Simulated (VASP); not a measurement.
# BW2 (I4/mcm) in VASP: further runs, part 2 of 2

VASP 6.6.1.

## 4. Relaxation of shape and atoms at fixed volume, PBEsol (12.86 Å³/atom)

Input file INCAR:

```
SYSTEM = BW2
ALGO     = Fast           ! electronic algorithm
EDIFF    = 1E-6           ! SCF threshold, eV
EDIFFG   = -0.01          ! ionic threshold
ENCUT    = 600            ! plane-wave cutoff, eV
GGA      = PS             ! functional
IBRION   = 2              ! ionic algorithm
ISIF     = 4              ! what is computed and relaxed
ISMEAR   = 0              ! smearing method
LASPH    = .TRUE.         ! aspherical terms in the spheres
LCHARG   = .FALSE.        ! write CHGCAR
LREAL    = .FALSE.        ! projectors in reciprocal space
LWAVE    = .FALSE.        ! write WAVECAR
NELM     = 80             ! most SCF steps
NSW      = 50             ! ionic steps
PREC     = Accurate       ! precision mode
SIGMA    = 0.1            ! smearing width, eV
```

Input file KPOINTS:

```
k-points
0
G
  10 10 10
  0 0 0
```

Input file POSCAR:

```
BW2
1.0
   -2.8224495014      2.8224495014      2.4218732370
    2.8224495014     -2.8224495014      2.4218732370
    2.8224495014      2.8224495014     -2.4218732370
B W
2 4
Direct
    0.2500000000      0.2500000000      0.0000000000
    0.7500000000      0.7500000000      0.0000000000
    0.6701535141      0.1701535141      0.8403070282
    0.1701535141      0.3298464859      0.5000000000
    0.3298464859      0.8298464859      0.1596929718
    0.8298464859      0.6701535141      0.5000000000
```

Potentials or basis: VASP PAW PBE potentials, release 64 (B, W_sv).

Run with:

```bash
$ cat potpaw_PBE.64/B/POTCAR potpaw_PBE.64/W_sv/POTCAR > POTCAR
$ mpirun -np 1 vasp_std > vasp.out
```

OUTCAR:

```text
SYSTEM = BW2
   EDIFF = 1E-6
   EDIFFG = -0.01
   ENCUT = 600
   GGA = PS
   IBRION = 2
   ISIF = 4
   ISMEAR = 0
   LASPH = .TRUE.
   LREAL = .FALSE.
   NELM = 80
   NSW = 50
   PREC = Accurate

 ion  position               nearest neighbor table
   1  0.250  0.250  0.000-   5 2.42   3 2.42   4 2.42   5 2.42   4 2.42   3 2.42   6 2.42   6 2.42

   2  0.750  0.750  0.000-   5 2.42   3 2.42   5 2.42   6 2.42   6 2.42   3 2.42   4 2.42   4 2.42

[... 1230 lines left out ...]
  -------------------------------------------------------------------------------------
  Total       -8.3925852     -8.3925852     -8.3641515      0.0000000      0.0000000     -0.0000000
  in kB     -174.2378805   -174.2378805   -173.6475717      0.0000000      0.0000000     -0.0000000
  external PRESSURE =    -174.0411109 kB  Pullay stress =       0.0000000 kB

 VOLUME and BASIS-vectors are now :
 -----------------------------------------------------------------------------
  energy-cutoff  :      600.00
  volume of cell :       77.17
      direct lattice vectors                 reciprocal lattice vectors
    -2.822786728  2.822786728  2.421294610     0.000000000  0.177129925  0.206501100
     2.822786728 -2.822786728  2.421294610     0.177129925  0.000000000  0.206501100
     2.822786728  2.822786728 -2.421294610     0.177129925  0.177129925  0.000000000

 POSITION                                       TOTAL-FORCE (eV/Angst)
 -----------------------------------------------------------------------------------
      2.82279      2.82279     -1.21065         0.000000     -0.000000      0.000000
      2.82279      2.82279      1.21065         0.000000     -0.000000      0.000000
      0.96211      3.78489      0.00000        -0.002192     -0.002192     -0.000000
      1.86068      0.96211      0.00000         0.002192     -0.002192      0.000000
      1.86068     -0.96211      2.42129         0.002192      0.002192      0.000000
      0.96211      1.86068      2.42129        -0.002192      0.002192      0.000000
 -----------------------------------------------------------------------------------
    total drift:                               -0.000000      0.000000     -0.000000

  FREE ENERGIE OF THE ION-ELECTRON SYSTEM (eV)
  ---------------------------------------------------
  free  energy   TOTEN  =       -70.8558667120 eV

  energy  without entropy=      -70.8371014918  energy(sigma->0) =      -70.84648410

 reached required accuracy - stopping structural energy minimisation
```

OSZICAR:

```text
N       E                     dE             d eps       ncg     rms          rms(c)
DAV:   1     0.811867688068E+03    0.81187E+03   -0.39246E+04  7548   0.212E+03
DAV:   2    -0.229140188193E+02   -0.83478E+03   -0.81810E+03  7669   0.635E+02
DAV:   3    -0.744512527932E+02   -0.51537E+02   -0.49203E+02  9136   0.138E+02
[... 15 lines left out ...]
RMM:   2    -0.708557674072E+02   -0.75472E-03   -0.90250E-03  8900   0.670E-01    0.361E-02
RMM:   3    -0.708558550233E+02   -0.87616E-04   -0.10471E-03  8048   0.204E-01    0.199E-02
RMM:   4    -0.708558625715E+02   -0.75482E-05   -0.18751E-04  8789   0.761E-02    0.512E-03
RMM:   5    -0.708558663246E+02   -0.37531E-05   -0.38826E-05  9078   0.322E-02    0.343E-03
RMM:   6    -0.708558667120E+02   -0.38744E-06   -0.45751E-06  5915   0.131E-02
   2 F= -.70855867E+02 E0= -.70846484E+02  d E =-.174397E-03
```

Run time: 4.8 min. Hardware: 1 thread of AMD EPYC 9R45 (Zen 5), shared host; peak memory 0.41 GiB.

Results:

* Free energy: -70.8559 eV
* Energy gained by relaxing: 0.0 meV/atom
* Ionic steps: 2
* Pressure after relaxing: -17.4 GPa
* Largest force after relaxing: 0.003 eV/Å
* Band gap on the k mesh: zero (bands 31 and 32 overlap by 0.84 eV)

Forces in eV/Å, atoms in the order of the input:
```
B    0.000  0.000  0.000
B    0.000  0.000  0.000
W   -0.002 -0.002  0.000
W    0.002 -0.002  0.000
W    0.002  0.002  0.000
W   -0.002  0.002  0.000
```

Step by step:
```tsv
step	energy change (eV)	largest force (eV/Å)	pressure (GPa)	volume (Å³)
1	0.0000	0.0438	-17.42	77.17
2	-0.0002	0.0031	-17.40	77.17
```

Final structure:
```cif
data_structure
_symmetry_space_group_name_H-M 'P 1'
_symmetry_Int_Tables_number 1
_cell_length_a 4.6689
_cell_length_b 4.6689
_cell_length_c 4.6689
_cell_angle_alpha 105.601
_cell_angle_beta 105.601
_cell_angle_gamma 117.524
_cell_volume 77.17
loop_
_atom_site_label
_atom_site_type_symbol
_atom_site_fract_x
_atom_site_fract_y
_atom_site_fract_z
_atom_site_occupancy
B1 B 0.25000 0.25000 0.00000 1
B2 B 0.75000 0.75000 0.00000 1
W1 W 0.67042 0.17042 0.84084 1
W2 W 0.17042 0.32958 0.50000 1
W3 W 0.32958 0.82958 0.15916 1
W4 W 0.82958 0.67042 0.50000 1
```

Caveat: the PAW data sets were made with another functional, which shifts forces and pressure a little; spin-orbit coupling is left out, which moves the levels of the heavy elements.

## 5. Relaxation of shape and atoms at fixed volume, PBEsol (11.77 Å³/atom)

This run uses another cell than the first one, of 11.77 Å³/atom.

Input file INCAR:

```
PREC     = Accurate       # precision mode
ENCUT    = 600            # plane-wave cutoff, eV
EDIFF    = 1E-7           # SCF threshold, eV
ISMEAR   = 0              # smearing method
SIGMA    = 0.1            # smearing width, eV
LREAL    = F              # projectors in reciprocal space
LASPH    = T              # aspherical terms in the spheres
NELM     = 60             # most SCF steps
ALGO     = Fast           # electronic algorithm
ISIF     = 4              # what is computed and relaxed
LWAVE    = F              # write WAVECAR
LCHARG   = F              # write CHGCAR
GGA      = PS             # functional
IBRION   = 2              # ionic algorithm
NSW      = 50             # ionic steps
EDIFFG   = -0.01          # ionic threshold
```

Input file KPOINTS:

```
Automatic mesh
0
Gamma
  10 10 10
```

Input file POSCAR:

```
BW2
1.0
   -2.7401597766      2.7401597766      2.3513531672
    2.7401597766     -2.7401597766      2.3513531672
    2.7401597766      2.7401597766     -2.3513531672
B W
2 4
Direct
    0.2500000000      0.2500000000      0.0000000000
    0.7500000000      0.7500000000      0.0000000000
    0.6699262554      0.1699262554      0.8398525108
    0.1699262554      0.3300737446      0.5000000000
    0.3300737446      0.8300737446      0.1601474892
    0.8300737446      0.6699262554      0.5000000000
```

Run with:

```bash
$ cat potpaw_PBE.64/B/POTCAR potpaw_PBE.64/W_sv/POTCAR > POTCAR
$ mpirun -np 1 vasp_std > vasp.out
```

It took 4.1 min on 1 thread of Intel Xeon 6975P-C (Granite Rapids), shared host; peak memory 0.39 GiB.

Results (log left out):

```yaml
Free_energy: -71.0071 eV
Energy_gained_by_relaxing: 0.0 meV/atom
Ionic_steps: 3
Pressure_after_relaxing: 12.2 GPa
Band_gap_on_the_k_mesh: zero (bands 31 and 32 overlap by 0.99 eV)
```

Step by step:
| step | energy change (eV) | largest force (eV/Å) | pressure (GPa) | volume (Å³) |
| --- | --- | --- | --- | --- |
| 1 | 0.0000 | 0.0463 | 12.24 | 70.62 |
| 2 | -0.0001 | 0.0230 | 12.21 | 70.62 |
| 3 | -0.0001 | 0.0009 | 12.22 | 70.62 |

Final structure:
```
B W
1.0
    -2.73991    2.73991    2.35178
     2.73991   -2.73991    2.35178
     2.73991    2.73991   -2.35178
B W
2 4
Direct
  0.25000 0.25000 0.00000
  0.75000 0.75000 0.00000
  0.66974 0.16974 0.83947
  0.16974 0.33026 0.50000
  0.33026 0.83026 0.16053
  0.83026 0.66974 0.50000
```

Levels at points of the mesh, in eV from the Fermi level:
```
           k point  band 27  band 28  band 29  band 30  band 31  band 32  band 33  band 34  band 35  band 36
(0.00, 0.00, 0.00)    -3.38    -2.81    -1.65    -1.22     0.01     0.84     0.84     1.48     2.54     2.54
(0.50, 0.00, 0.00)    -3.04    -3.04    -1.73    -1.73     0.29     0.29     2.04     2.04     2.67     2.67
(0.50, 0.50, 0.00)    -2.92    -2.28    -1.37    -0.62    -0.50     0.35     0.42     0.69     2.95     4.05
(0.50, 0.50, 0.50)    -2.04    -1.99    -1.99    -1.91    -1.17    -0.02    -0.02     0.22     1.40     2.62
```

Caveat: the PAW data sets were made with another functional, which shifts forces and pressure a little; spin-orbit coupling is left out, which moves the levels of the heavy elements.

## 6. Summary

| task | cell | cutoff (eV) | gap on the mesh (eV) | pressure (GPa) |
| --- | --- | --- | --- | --- |
| single point | a = 4.669 Å, angles 105.6, 105.6, 117.5°, 6 atoms | 520 | none | -17.4 |
| single point | a = 4.727 Å, angles 105.6, 105.6, 117.5°, 6 atoms | 520 | none | -26.7 |
| relaxation of shape and atoms at fixed volume | relaxed from a = 4.669 Å, angles 105.6, 105.6, 117.5°, 6 atoms | 600 | none | -17.4 |
| relaxation of shape and atoms at fixed volume | relaxed from a = 4.533 Å, angles 105.6, 105.6, 117.5°, 6 atoms | 600 | none | 12.2 |

Alike in all rows: level PBEsol; potentials or basis VASP PAW PBE potentials, release 64 (B, W_sv); no spin polarisation; k mesh 10 × 10 × 10; smearing gaussian 0.1 eV.

Caveats: the PAW data sets were made with another functional, which shifts forces and pressure a little; spin-orbit coupling is left out, which moves the levels of the heavy elements; the cell stands under tension (at least some runs).

Total energies depend on the potentials used, so only differences within one code and one set of settings carry meaning.
